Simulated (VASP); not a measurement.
# MgTe (Fm-3m): band edges, masses and strain, part 3 of 8

Aim: the gap of MgTe, the masses at its band edges and their response to strain. The start is a computed cell from the Materials Project.

VASP 6.6.1, plane waves and PAW; the level of theory is named at each step.

So far, least gap on mesh and path (eV): step 3 (bands on a dense mesh, LDA) 0.338; step 5 (bands with spin-orbit coupling, LDA, spin-orbit coupling) 0.0533.

## 6. Effective masses with spin-orbit coupling

Level of this step: LDA, spin-orbit coupling; plane waves and PAW (Mg, Te) (VASP).

The masses are taken again with the coupling, at the edges of the step before.

INCAR reads:

```
SYSTEM = MgTe
PREC = Accurate
ENCUT = 400
EDIFF = 1E-08
NELM = 100
ISMEAR = 0
SIGMA = 0.02
LREAL = .FALSE.
ALGO = Normal
GGA = CA
LNONCOLLINEAR = .TRUE.
MAGMOM = 0 0 0 0 0 0
NBANDS = 20
GGA_COMPAT = .FALSE.
LASPH = .TRUE.
LSORBIT = .TRUE.
LORBIT = 11
LWAVE = .FALSE.
LCHARG = .FALSE.
KPAR = 4
```

POSCAR reads:

```
MgTe
1.0
    0.0000000000      2.9723950000      2.9723950000
    2.9723950000      0.0000000000      2.9723950000
    2.9723950000      2.9723950000      0.0000000000
Mg Te
1 1
Direct
    0.0000000000      0.0000000000      0.0000000000
    0.5000000000      0.5000000000      0.5000000000
```

KPOINTS reads:

```
Automatic mesh
0
Gamma
8 8 8
0 0 0
```

KPOINTS_OPT reads:

```
points round the band edges
26
Reciprocal
  0.0000000000   0.0000000000   0.0000000000 1
  0.5000000000   0.5000000000   0.0000000000 1
 -0.0000000000  -0.0037845709  -0.0037845709 1
  0.0000000000   0.0037845709   0.0037845709 1
 -0.0037845709   0.0000000000  -0.0037845709 1
  0.0037845709   0.0000000000   0.0037845709 1
 -0.0037845709  -0.0037845709   0.0000000000 1
  0.0037845709   0.0037845709   0.0000000000 1
 -0.0000000000  -0.0141921407  -0.0141921407 1
  0.0000000000   0.0141921407   0.0141921407 1
 -0.0141921407   0.0000000000  -0.0141921407 1
  0.0141921407   0.0000000000   0.0141921407 1
 -0.0141921407  -0.0141921407   0.0000000000 1
  0.0141921407   0.0141921407   0.0000000000 1
  0.5000000000   0.4962154291  -0.0037845709 1
  0.5000000000   0.5037845709   0.0037845709 1
  0.4962154291   0.5000000000  -0.0037845709 1
  0.5037845709   0.5000000000   0.0037845709 1
  0.4962154291   0.4962154291   0.0000000000 1
  0.5037845709   0.5037845709   0.0000000000 1
  0.5000000000   0.4858078593  -0.0141921407 1
  0.5000000000   0.5141921407   0.0141921407 1
  0.4858078593   0.5000000000  -0.0141921407 1
  0.5141921407   0.5000000000   0.0141921407 1
  0.4858078593   0.4858078593   0.0000000000 1
  0.5141921407   0.5141921407   0.0000000000 1
```

PAW data sets: Mg and Te (LDA family, release 64).

Started as:

```sh
$ mpirun -np 4 vasp_ncl
```

The program printed:

```text
[... set-up lines as in an earlier step ...]
 entering main loop
       N       E                     dE             d eps       ncg     rms          rms(c)
[... 10 cycles as in an earlier step ...]
DAV:  11    -0.740402839189E+01    0.22476E-05   -0.16469E-06  1460   0.931E-03    0.308E-02
DAV:  12    -0.740402593475E+01    0.24571E-05   -0.15591E-06  1320   0.746E-03    0.576E-03
DAV:  13    -0.740402606874E+01   -0.13398E-06   -0.36784E-08  1464   0.120E-03    0.629E-04
DAV:  14    -0.740402608946E+01   -0.20721E-07   -0.16797E-09   812   0.319E-04    0.413E-04
DAV:  15    -0.740402607828E+01    0.11179E-07   -0.56346E-10   736   0.148E-04    0.868E-05
DAV:  16    -0.740402607830E+01   -0.18758E-10   -0.11840E-10   744   0.688E-05
   1 F= -.74040261E+01 E0= -.74040170E+01  d E =-.182168E-04  mag=     0.0000     0.0000     0.0000
 Start KPOINTS_OPT (optional k-point list driver)
k-point batch [1-26\26]
       N       E                     dE             ncg
DAV:   1     0.897498852913E+03   -0.21396E+04     1040
DAV:   2     0.206058958256E+03   -0.69144E+03     1340
DAV:   3     0.165921049653E+03   -0.40138E+02     1416
DAV:   4     0.165359873733E+03   -0.56118E+00     1400
DAV:   5     0.165352049682E+03   -0.78241E-02     1356
DAV:   6     0.165351733753E+03   -0.31593E-03     1380
DAV:   7     0.165351728669E+03   -0.50838E-05     1348
DAV:   8     0.165351728434E+03   -0.23470E-06     1188
DAV:   9     0.165351728427E+03   -0.66258E-08      924
```

The job ended after 25 s (4 MPI ranks of Intel Xeon Platinum 8259CL at 2.50GHz (Skylake/Cascade Lake), shared host; peak memory 0.94 GiB).

From OUTCAR (step 6):

```text
   NELECT =       8.0000    total number of electrons

 E-fermi :   4.7310

 k-point     1 :       0.0000    0.0000    0.0000
  band No.  band energies     occupation
    ...
      4       3.8035      1.00000
      5       4.7056      0.96371
      6       4.7056      0.96371
      7       4.7056      0.96371
      8       4.7056      0.96371
      9       6.4513      0.00000
     10       6.4513      0.00000
     11      10.3881      0.00000
     12      10.3881      0.00000
     13      10.3881      0.00000
    ...

  Total       -0.8070461     -0.8070461     -0.8070461     -0.0000000      0.0000000      0.0000000
  in kB      -24.6183746    -24.6183746    -24.6183746     -0.0000000      0.0000000      0.0000000
  external PRESSURE =     -24.6183746 kB  Pullay stress =       0.0000000 kB

 POSITION                                       TOTAL-FORCE (eV/Angst)
 -----------------------------------------------------------------------------------
      0.00000      0.00000      0.00000        -0.000000      0.000000     -0.000000
      2.97240      2.97240      2.97240         0.000000     -0.000000      0.000000
 -----------------------------------------------------------------------------------
    total drift:                                0.000000      0.000000      0.000000

  FREE ENERGIE OF THE ION-ELECTRON SYSTEM (eV)
  ---------------------------------------------------
  free  energy   TOTEN  =        -7.4040260783 eV

  energy  without entropy=       -7.4040078615  energy(sigma->0) =       -7.40401697

 Spin-Orbit-Coupling matrix elements
 Ion:    1  E_soc:     -0.0000967
 Ion:    2  E_soc:     -0.1917650

 magnetization (x)
# of ion       s       p       d       tot
------------------------------------------
    1        0.000   0.000   0.000   0.000
    2       -0.000   0.000   0.000  -0.000
--------------------------------------------------
tot         -0.000   0.000   0.000  -0.000

 magnetization (y)
# of ion       s       p       d       tot
------------------------------------------
    1       -0.000   0.000   0.000  -0.000
    2       -0.000  -0.000   0.000  -0.000
--------------------------------------------------
tot         -0.000  -0.000   0.000  -0.000

 magnetization (z)
# of ion       s       p       d       tot
------------------------------------------
    1        0.000   0.000   0.000   0.000
    2       -0.000   0.000   0.000  -0.000
--------------------------------------------------
tot          0.000   0.000   0.000   0.000

[... 14 parts as in an earlier step ...]

[... 3 further parts left out ...]
```

Numbers from this step:

```
SCF cycles : 16
pressure   : -2.462 GPa
```

The spin moment in the PAW sphere vanishes on all atoms.

On-site spin-orbit energy by atom:

| atom | on-site spin-orbit energy (eV) |
| --- | --- |
| Mg1 | 0.000 |
| Te2 | -0.192 |

Central differences; holes have negative curvature. Effective masses along the Cartesian axes:

| edge | band from the gap | direction | step (Å⁻¹) | mass (electron masses) |
| --- | --- | --- | --- | --- |
| VBM | -1 | x | 0.008 | -0.5657 |
| VBM | -2 | x | 0.008 | -0.5657 |
| VBM | -3 | x | 0.008 | -0.1478 |
| VBM | -4 | x | 0.008 | -0.1478 |
| VBM | -1 | y | 0.008 | -0.5657 |
| VBM | -2 | y | 0.008 | -0.5657 |
| VBM | -3 | y | 0.008 | -0.1478 |
| VBM | -4 | y | 0.008 | -0.1478 |
| VBM | -1 | z | 0.008 | -0.5657 |
| VBM | -2 | z | 0.008 | -0.5657 |
| VBM | -3 | z | 0.008 | -0.1478 |
| VBM | -4 | z | 0.008 | -0.1478 |
| VBM | -1 | x | 0.03 | -0.567 |
| VBM | -2 | x | 0.03 | -0.567 |
| VBM | -3 | x | 0.03 | -0.1508 |
| VBM | -4 | x | 0.03 | -0.1508 |
| VBM | -1 | y | 0.03 | -0.567 |
| VBM | -2 | y | 0.03 | -0.567 |
| VBM | -3 | y | 0.03 | -0.1508 |
| VBM | -4 | y | 0.03 | -0.1508 |
| VBM | -1 | z | 0.03 | -0.567 |
| VBM | -2 | z | 0.03 | -0.567 |
| VBM | -3 | z | 0.03 | -0.1508 |
| VBM | -4 | z | 0.03 | -0.1508 |
| CBM | 1 | x | 0.008 | 0.1612 |
| CBM | 2 | x | 0.008 | 0.1612 |
| CBM | 1 | y | 0.008 | 0.1612 |
| CBM | 2 | y | 0.008 | 0.1612 |
| CBM | 1 | z | 0.008 | 0.4515 |
| CBM | 2 | z | 0.008 | 0.4515 |
| CBM | 1 | x | 0.03 | 0.1617 |
| CBM | 2 | x | 0.03 | 0.1617 |
| CBM | 1 | y | 0.03 | 0.1617 |
| CBM | 2 | y | 0.03 | 0.1617 |
| CBM | 1 | z | 0.03 | 0.4474 |
| CBM | 2 | z | 0.03 | 0.4474 |

(Continued in part 4 of 8.)

[Lines on the potential files, build, host, timing and source positions are cut from VASP's logs without a mark.]

[Logs are printed without paths, hosts, clocks, repeated set-up lines and the standing remarks that a program may print on its own settings, such as how far it seeks lower states.]

[Hosts, paths, dates, database ids (printed as entryN), source tags and the programs' standing remarks are cut or masked in the printed files.]

[In band tables of VASP the shares of atoms and orbitals are scaled to a sum of 1 inside the atoms' spheres.]

[Gaps and slopes under strain along one axis are those of the sampled path and mesh points; where strain splits equal valleys, another of them can be the edge.]
